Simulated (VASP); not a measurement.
# Lattice of TlBi2 across functionals and dispersion corrections, part 3 of 3

Wanted: equilibrium cells of TlBi2 at many levels, with their cost. LASPH is on for some levels and off for others; the table marks which. The start is a computed cell from the Materials Project.

VASP 6.6.1, plane waves and PAW; the level of theory is named at each step.

Still holding for the runs below: This run has no spin polarisation. Its electron count is odd, so without a moment it is a metal by construction. The k-mesh is coarse for a metal.

So far. Step 4 (Relaxation with r2SCAN): It ends at 31.88 Å³/atom, -0.2 % from the start, with 0.02 GPa left. The conventional cell has a = 5.759 and c = 3.329 Å. Step 5 (Relaxation with r2SCAN + rVV10): It ends at 31.27 Å³/atom, -2.0 % from the start, with 0.00 GPa left. The conventional cell has a = 5.723 and c = 3.308 Å. Against plain r2SCAN, the dispersion term moves a by -0.6 % and c by -0.6 %.

## Step 6: Relaxation with PBEsol + D3(BJ)

This step: PBEsol with D3(BJ); plane waves and PAW (Tl_d, Bi_d) (VASP 6.6.1).

A dispersion term adds the long-range attraction that semilocal functionals lack. D3 with Becke-Johnson damping keeps a finite attraction at short range.

INCAR

```
SYSTEM = TlBi2
PREC = Accurate
ENCUT = 520
EDIFF = 1E-06
NELM = 100
ISMEAR = -1
SIGMA = 0.05
LREAL = .FALSE.
ALGO = Normal
GGA = PS
IVDW = 12
NBANDS = 27
LORBIT = 11
LWAVE = .FALSE.
LCHARG = .FALSE.
KPAR = 4
IBRION = 2
NSW = 60
ISIF = 3
EDIFFG = -0.01
```

POSCAR

```
TlBi2
1.0
    5.7086645028      0.0000000000      0.0000000000
   -2.8543322514      4.9438484811      0.0000000000
    0.0000000000      0.0000000000      3.3937555800
Tl Bi
1 2
Direct
    0.0000000000      0.0000000000      0.0000000000
    0.6666666700      0.3333333300      0.5000000000
    0.3333333300      0.6666666700      0.5000000000
```

KPOINTS

```
Automatic mesh
0
Gamma
5 5 7
0 0 0
```

PAW data sets: Tl_d and Bi_d (PBE family, release 64).

Run with:

```bash
$ mpirun -np 4 vasp_std
```

The program printed:

```text
[... set-up lines as in an earlier step ...]
 entering main loop
       N       E                     dE             d eps       ncg     rms          rms(c)
[... 11 cycles as in an earlier step ...]
   1 F= -.12705446E+02 E0= -.12697643E+02  d E =-.127054E+02
[... from here on, the cycles between the ionic steps are left out ...]
   2 F= -.12833282E+02 E0= -.12826351E+02  d E =-.127836E+00
   3 F= -.12847535E+02 E0= -.12840561E+02  d E =-.142088E+00
   4 F= -.12849967E+02 E0= -.12843222E+02  d E =-.243196E-02
   5 F= -.12849999E+02 E0= -.12843232E+02  d E =-.246467E-02
   6 F= -.12849998E+02 E0= -.12843226E+02  d E =-.246340E-02
   7 F= -.12850014E+02 E0= -.12843241E+02  d E =-.161841E-04
   8 F= -.12850019E+02 E0= -.12843246E+02  d E =-.204916E-04
[...]
reached required accuracy - stopping structural energy minimisation
```

The job ended after 61 s (4 MPI ranks of AMD EPYC 7R43, shared host; peak memory 0.92 GiB).

Parts of OUTCAR (step 6):

```text
 Edisp (eV)   -1.49355

 Edisp (eV)   -1.49445

  Total       0.00848     0.00848    -0.00842     0.00000     0.00000     0.00000
  in kB       0.15640     0.15640    -0.15524     0.00000     0.00000     0.00000
  external pressure =        0.05 kB  Pullay stress =        0.00 kB

 POSITION                                       TOTAL-FORCE (eV/Angst)
 -----------------------------------------------------------------------------------
      0.00000      0.00000      0.00000        -0.000000     -0.000000      0.000000
      2.78646      1.60876      1.61580        -0.000000     -0.000000      0.000000
     -0.00000      3.21752      1.61580         0.000000      0.000000     -0.000000
 -----------------------------------------------------------------------------------
    total drift:                                0.000000     -0.000000     -0.000000

  FREE ENERGIE OF THE ION-ELECTRON SYSTEM (eV)
  ---------------------------------------------------
  free  energy   TOTEN  =       -12.8500185324 eV

  energy  without entropy=      -12.8364728163  energy(sigma->0) =      -12.84324567

[... 2 parts as in an earlier step ...]

[... 2 further parts left out ...]
[key lines of the parts left out:]
E-fermi :   7.7078
```

After so large a change of volume the plane waves of the start cell no longer fit, so the final stress carries a basis-set error. Dispersion corrections of this kind ignore metallic screening and tend to overbind metals.

It ends at 28.97 Å³/atom, -9.3 % from the start, with 0.01 GPa left. The conventional cell has a = 5.573 and c = 3.232 Å. Against plain PBEsol, the dispersion term moves a by -1.7 % and c by -1.7 %.

## Step 7: Relaxation with SCAN

This step: SCAN; plane waves and PAW (Tl_d, Bi_d) (VASP 6.6.1).

SCAN adds the kinetic-energy density; it is numerically more delicate than r2SCAN.

INCAR, as its differences from that of step 6:

```diff
@@ -9,4 +9,4 @@
 ALGO = Normal
-GGA = PS
-IVDW = 12
+METAGGA = SCAN
+LASPH = .TRUE.
 NBANDS = 27
```

POSCAR is that of step 6.

KPOINTS is that of step 6.

Run with:

```bash
$ mpirun -np 4 vasp_std
```

The program printed:

```text
[... set-up lines as in an earlier step ...]
 entering main loop
       N       E                     dE             d eps       ncg     rms          rms(c)
DAV:   1     0.210564125260E+03    0.21056E+03   -0.22947E+04  1080   0.182E+03
DAV:   2    -0.202460437317E+03   -0.41302E+03   -0.40598E+03  1088   0.490E+02
DAV:   3    -0.238264005422E+03   -0.35804E+02   -0.35254E+02  1251   0.160E+02
DAV:   4    -0.239566040181E+03   -0.13020E+01   -0.12871E+01  1181   0.311E+01
[...]
DAV:  14    -0.229458103898E+03    0.36306E-04   -0.95459E-05  1110   0.780E-02    0.604E-03
DAV:  15    -0.229458100333E+03    0.35655E-05   -0.68487E-06  1157   0.245E-02    0.481E-03
DAV:  16    -0.229458100490E+03   -0.15794E-06   -0.17449E-06   760   0.114E-02
   1 F= -.22945810E+03 E0= -.22944915E+03  d E =-.229458E+03
[... from here on, the cycles between the ionic steps are left out ...]
   2 F= -.22947750E+03 E0= -.22946957E+03  d E =-.194005E-01
   3 F= -.22947754E+03 E0= -.22946967E+03  d E =-.194445E-01
   4 F= -.22947845E+03 E0= -.22947062E+03  d E =-.905596E-03
   5 F= -.22947849E+03 E0= -.22947065E+03  d E =-.941080E-03
   6 F= -.22947849E+03 E0= -.22947065E+03  d E =-.940548E-03
   7 F= -.22947850E+03 E0= -.22947063E+03  d E =-.120596E-04
 trial-energy change:   -0.000012  1 .order   -0.000010   -0.000021    0.000001
 step:   0.9255(harm=  0.9255)  dis= 0.00000  next Energy=  -229.478496 (dE=-0.101E-04)
 reached required accuracy - stopping structural energy minimisation
```

It took 4.7 min on 4 MPI ranks; peak memory 0.92 GiB; 19 min of CPU time.

Parts of OUTCAR (step 7):

```text
  Total        0.0058153      0.0058153     -0.0035044      0.0000000      0.0000000      0.0000000
  in kB        0.0994244      0.0994244     -0.0599139      0.0000000      0.0000000      0.0000000
  external PRESSURE =       0.0463116 kB  Pullay stress =       0.0000000 kB

 POSITION                                       TOTAL-FORCE (eV/Angst)
 -----------------------------------------------------------------------------------
      0.00000      0.00000      0.00000        -0.000000     -0.000000     -0.000000
      2.86031      1.65140      1.65328         0.000000      0.000000     -0.000000
     -0.00000      3.30280      1.65328        -0.000000     -0.000000      0.000000
 -----------------------------------------------------------------------------------
    total drift:                                0.000000     -0.000000     -0.000000

  FREE ENERGIE OF THE ION-ELECTRON SYSTEM (eV)
  ---------------------------------------------------
  free  energy   TOTEN  =      -229.4784975925 eV

  energy  without entropy=     -229.4627658861  energy(sigma->0) =     -229.47063174

[... 2 parts as in an earlier step ...]

[... 2 further parts left out ...]
[key lines of the parts left out:]
E-fermi :   6.7626
```

It ends at 31.24 Å³/atom, -2.2 % from the start, with 0.00 GPa left. The conventional cell has a = 5.721 and c = 3.307 Å.

## Step 8: Relaxation with optB86b-vdW

This step: optB86b-vdW; plane waves and PAW (Tl_d, Bi_d) (VASP 6.6.1).

optB86b-vdW pairs nonlocal correlation with a less repulsive exchange of B86b form.

INCAR, as its differences from that of step 7:

```diff
@@ -9,3 +9,7 @@
 ALGO = Normal
-METAGGA = SCAN
+GGA = MK
+AGGAC = 0
+LUSE_VDW = .TRUE.
+PARAM1 = 0.1234
+PARAM2 = 1
 LASPH = .TRUE.
```

POSCAR is that of step 7.

KPOINTS is that of step 7.

Run with:

```bash
$ mpirun -np 4 vasp_std
```

The program printed:

```text
[banner, memory and clock lines left out]
running    4 mpi-ranks, on    1 nodes
[...]
[... a notice as in an earlier step ...]

 [... a notice as in an earlier step ...]

 LDA part: xc-table for (Slater+PW92), standard interpolation
 POSCAR, INCAR and KPOINTS ok, starting setup
[...]
entering main loop
       N       E                     dE             d eps       ncg     rms          rms(c)
DAV:   1     0.428535499375E+03    0.42854E+03   -0.22539E+04  1080   0.178E+03
DAV:   2     0.355835380487E+02   -0.39295E+03   -0.38640E+03  1088   0.478E+02
DAV:   3     0.692490971282E+00   -0.34891E+02   -0.34310E+02  1254   0.155E+02
DAV:   4    -0.619792237404E+00   -0.13123E+01   -0.12926E+01  1197   0.300E+01
[...]
DAV:   9    -0.658791248667E+00   -0.16440E-04   -0.15001E-04  1404   0.779E-02    0.170E-02
DAV:  10    -0.658797060946E+00   -0.58123E-05   -0.26154E-05  1212   0.522E-02    0.381E-03
DAV:  11    -0.658796716176E+00    0.34477E-06   -0.16825E-06   727   0.136E-02
   1 F= -.65879672E+00 E0= -.65071694E+00  d E =-.658797E+00
[... from here on, the cycles between the ionic steps are left out ...]
   2 F= -.67255577E+00 E0= -.66509177E+00  d E =-.137591E-01
   3 F= -.67260147E+00 E0= -.66517621E+00  d E =-.138048E-01
   4 F= -.67319984E+00 E0= -.66580447E+00  d E =-.598374E-03
   5 F= -.67321713E+00 E0= -.66581623E+00  d E =-.615656E-03
[...]
reached required accuracy - stopping structural energy minimisation
```

It took 3.5 min on 4 MPI ranks; peak memory 1.9 GiB; 14 min of CPU time.

Parts of OUTCAR (step 8):

```text
  Total        0.0051048      0.0051048      0.0142385      0.0000000      0.0000000     -0.0000000
  in kB        0.0869728      0.0869728      0.2425859      0.0000000      0.0000000     -0.0000000
  external PRESSURE =       0.1388439 kB  Pullay stress =       0.0000000 kB

 POSITION                                       TOTAL-FORCE (eV/Angst)
 -----------------------------------------------------------------------------------
      0.00000      0.00000      0.00000         0.000000      0.000000     -0.000000
      2.85993      1.65118      1.65951         0.000000     -0.000000     -0.000000
     -0.00000      3.30236      1.65951        -0.000000      0.000000      0.000000
 -----------------------------------------------------------------------------------
    total drift:                                0.000000     -0.000000     -0.000000

  FREE ENERGIE OF THE ION-ELECTRON SYSTEM (eV)
  ---------------------------------------------------
  free  energy   TOTEN  =        -0.6732171263 eV

  energy  without entropy=       -0.6584153423  energy(sigma->0) =       -0.66581623

[... 2 parts as in an earlier step ...]

[... 2 further parts left out ...]
[key lines of the parts left out:]
E-fermi :   6.8719
```

It ends at 31.35 Å³/atom, -1.8 % from the start, with 0.01 GPa left. The conventional cell has a = 5.720 and c = 3.319 Å.

## Step 9: The cells as a table

This step: relaxed cells at several levels; plane waves and PAW (VASP 6.6.1).

No new run; the numbers come from the runs before.

Lengths are those of the conventional cell; cost is the wall time of each run, as given at its step, times its ranks, without the set-up around it; LASPH differs between rows, which moves results and costs too. Results by level, by row:

```
          level  volume (Å³/atom)  change from the start (%)  a (Å)  c (Å)  cost (core minutes)  LASPH
            LDA             29.73                       -6.9  5.624  3.256                  3.2    off
         PBEsol              30.5                       -4.5   5.67  3.287                  3.8    off
         r2SCAN             31.88                       -0.2  5.759  3.329                 12.5     on
 r2SCAN + rVV10             31.27                         -2  5.723  3.308                 25.9     on
PBEsol + D3(BJ)             28.97                       -9.3  5.573  3.232                 4.07    off
           SCAN             31.24                       -2.2  5.721  3.307                 18.9     on
    optB86b-vdW             31.35                       -1.8   5.72  3.319                 13.9     on
```

## Step 10: Results

| Quantity | Value |
| --- | --- |
| volume, LDA | 29.73 Å³/atom |
| volume, PBEsol | 30.50 Å³/atom |
| volume, r2SCAN | 31.88 Å³/atom |
| volume, r2SCAN + rVV10 | 31.27 Å³/atom |
| volume, PBEsol + D3(BJ) | 28.97 Å³/atom |
| volume, SCAN | 31.24 Å³/atom |
| volume, optB86b-vdW | 31.35 Å³/atom |

**Reading.** For TlBi2 the levels give volumes between 28.97 Å³/atom (PBEsol + D3(BJ)) and 31.88 Å³/atom (r2SCAN), a spread of 10.0 %, while the cost of the finished runs spans a factor of 8.1. The costs hold the number of ionic steps as well as the price of the functional. Adding rVV10 to r2SCAN changes the volume by -1.9 % (a by -0.6 % and c by -0.6 %). Adding D3(BJ) to PBEsol changes the volume by -5.0 % (a by -1.7 % and c by -1.7 %). Pairwise corrections of the D and TS kind ignore the screening in a metal, so they may overbind here. Within 0.02 Å all end in space group P6/mmm; the runs can't lower the symmetry of the start. The k-sampling is coarse for a metal, so the Fermi level, pressures and the shape of the cell carry errors. Spin-orbit coupling is left out. LASPH is on for some levels and off for others, so differences between them are not the functional's alone. Each is a single relaxation on the plane waves of the start cell, so larger changes of volume carry a basis-set error that was not tested here. Zero-point and thermal expansion are not included.

[Lines on the potential files, build, host, timing and source positions are cut from VASP's logs without a mark.]

[Logs are printed without paths, hosts, clocks, repeated set-up lines and the standing remarks that a program may print on its own settings, such as how far it seeks lower states.]

[Hosts, paths, dates, database ids (printed as entryN), source tags and the programs' standing remarks are cut or masked in the printed files.]

[A measured line is paired with the nearest computed mode of its activity, which favours agreement.]

[In band tables of VASP the shares of atoms and orbitals are scaled to a sum of 1 inside the atoms' spheres.]
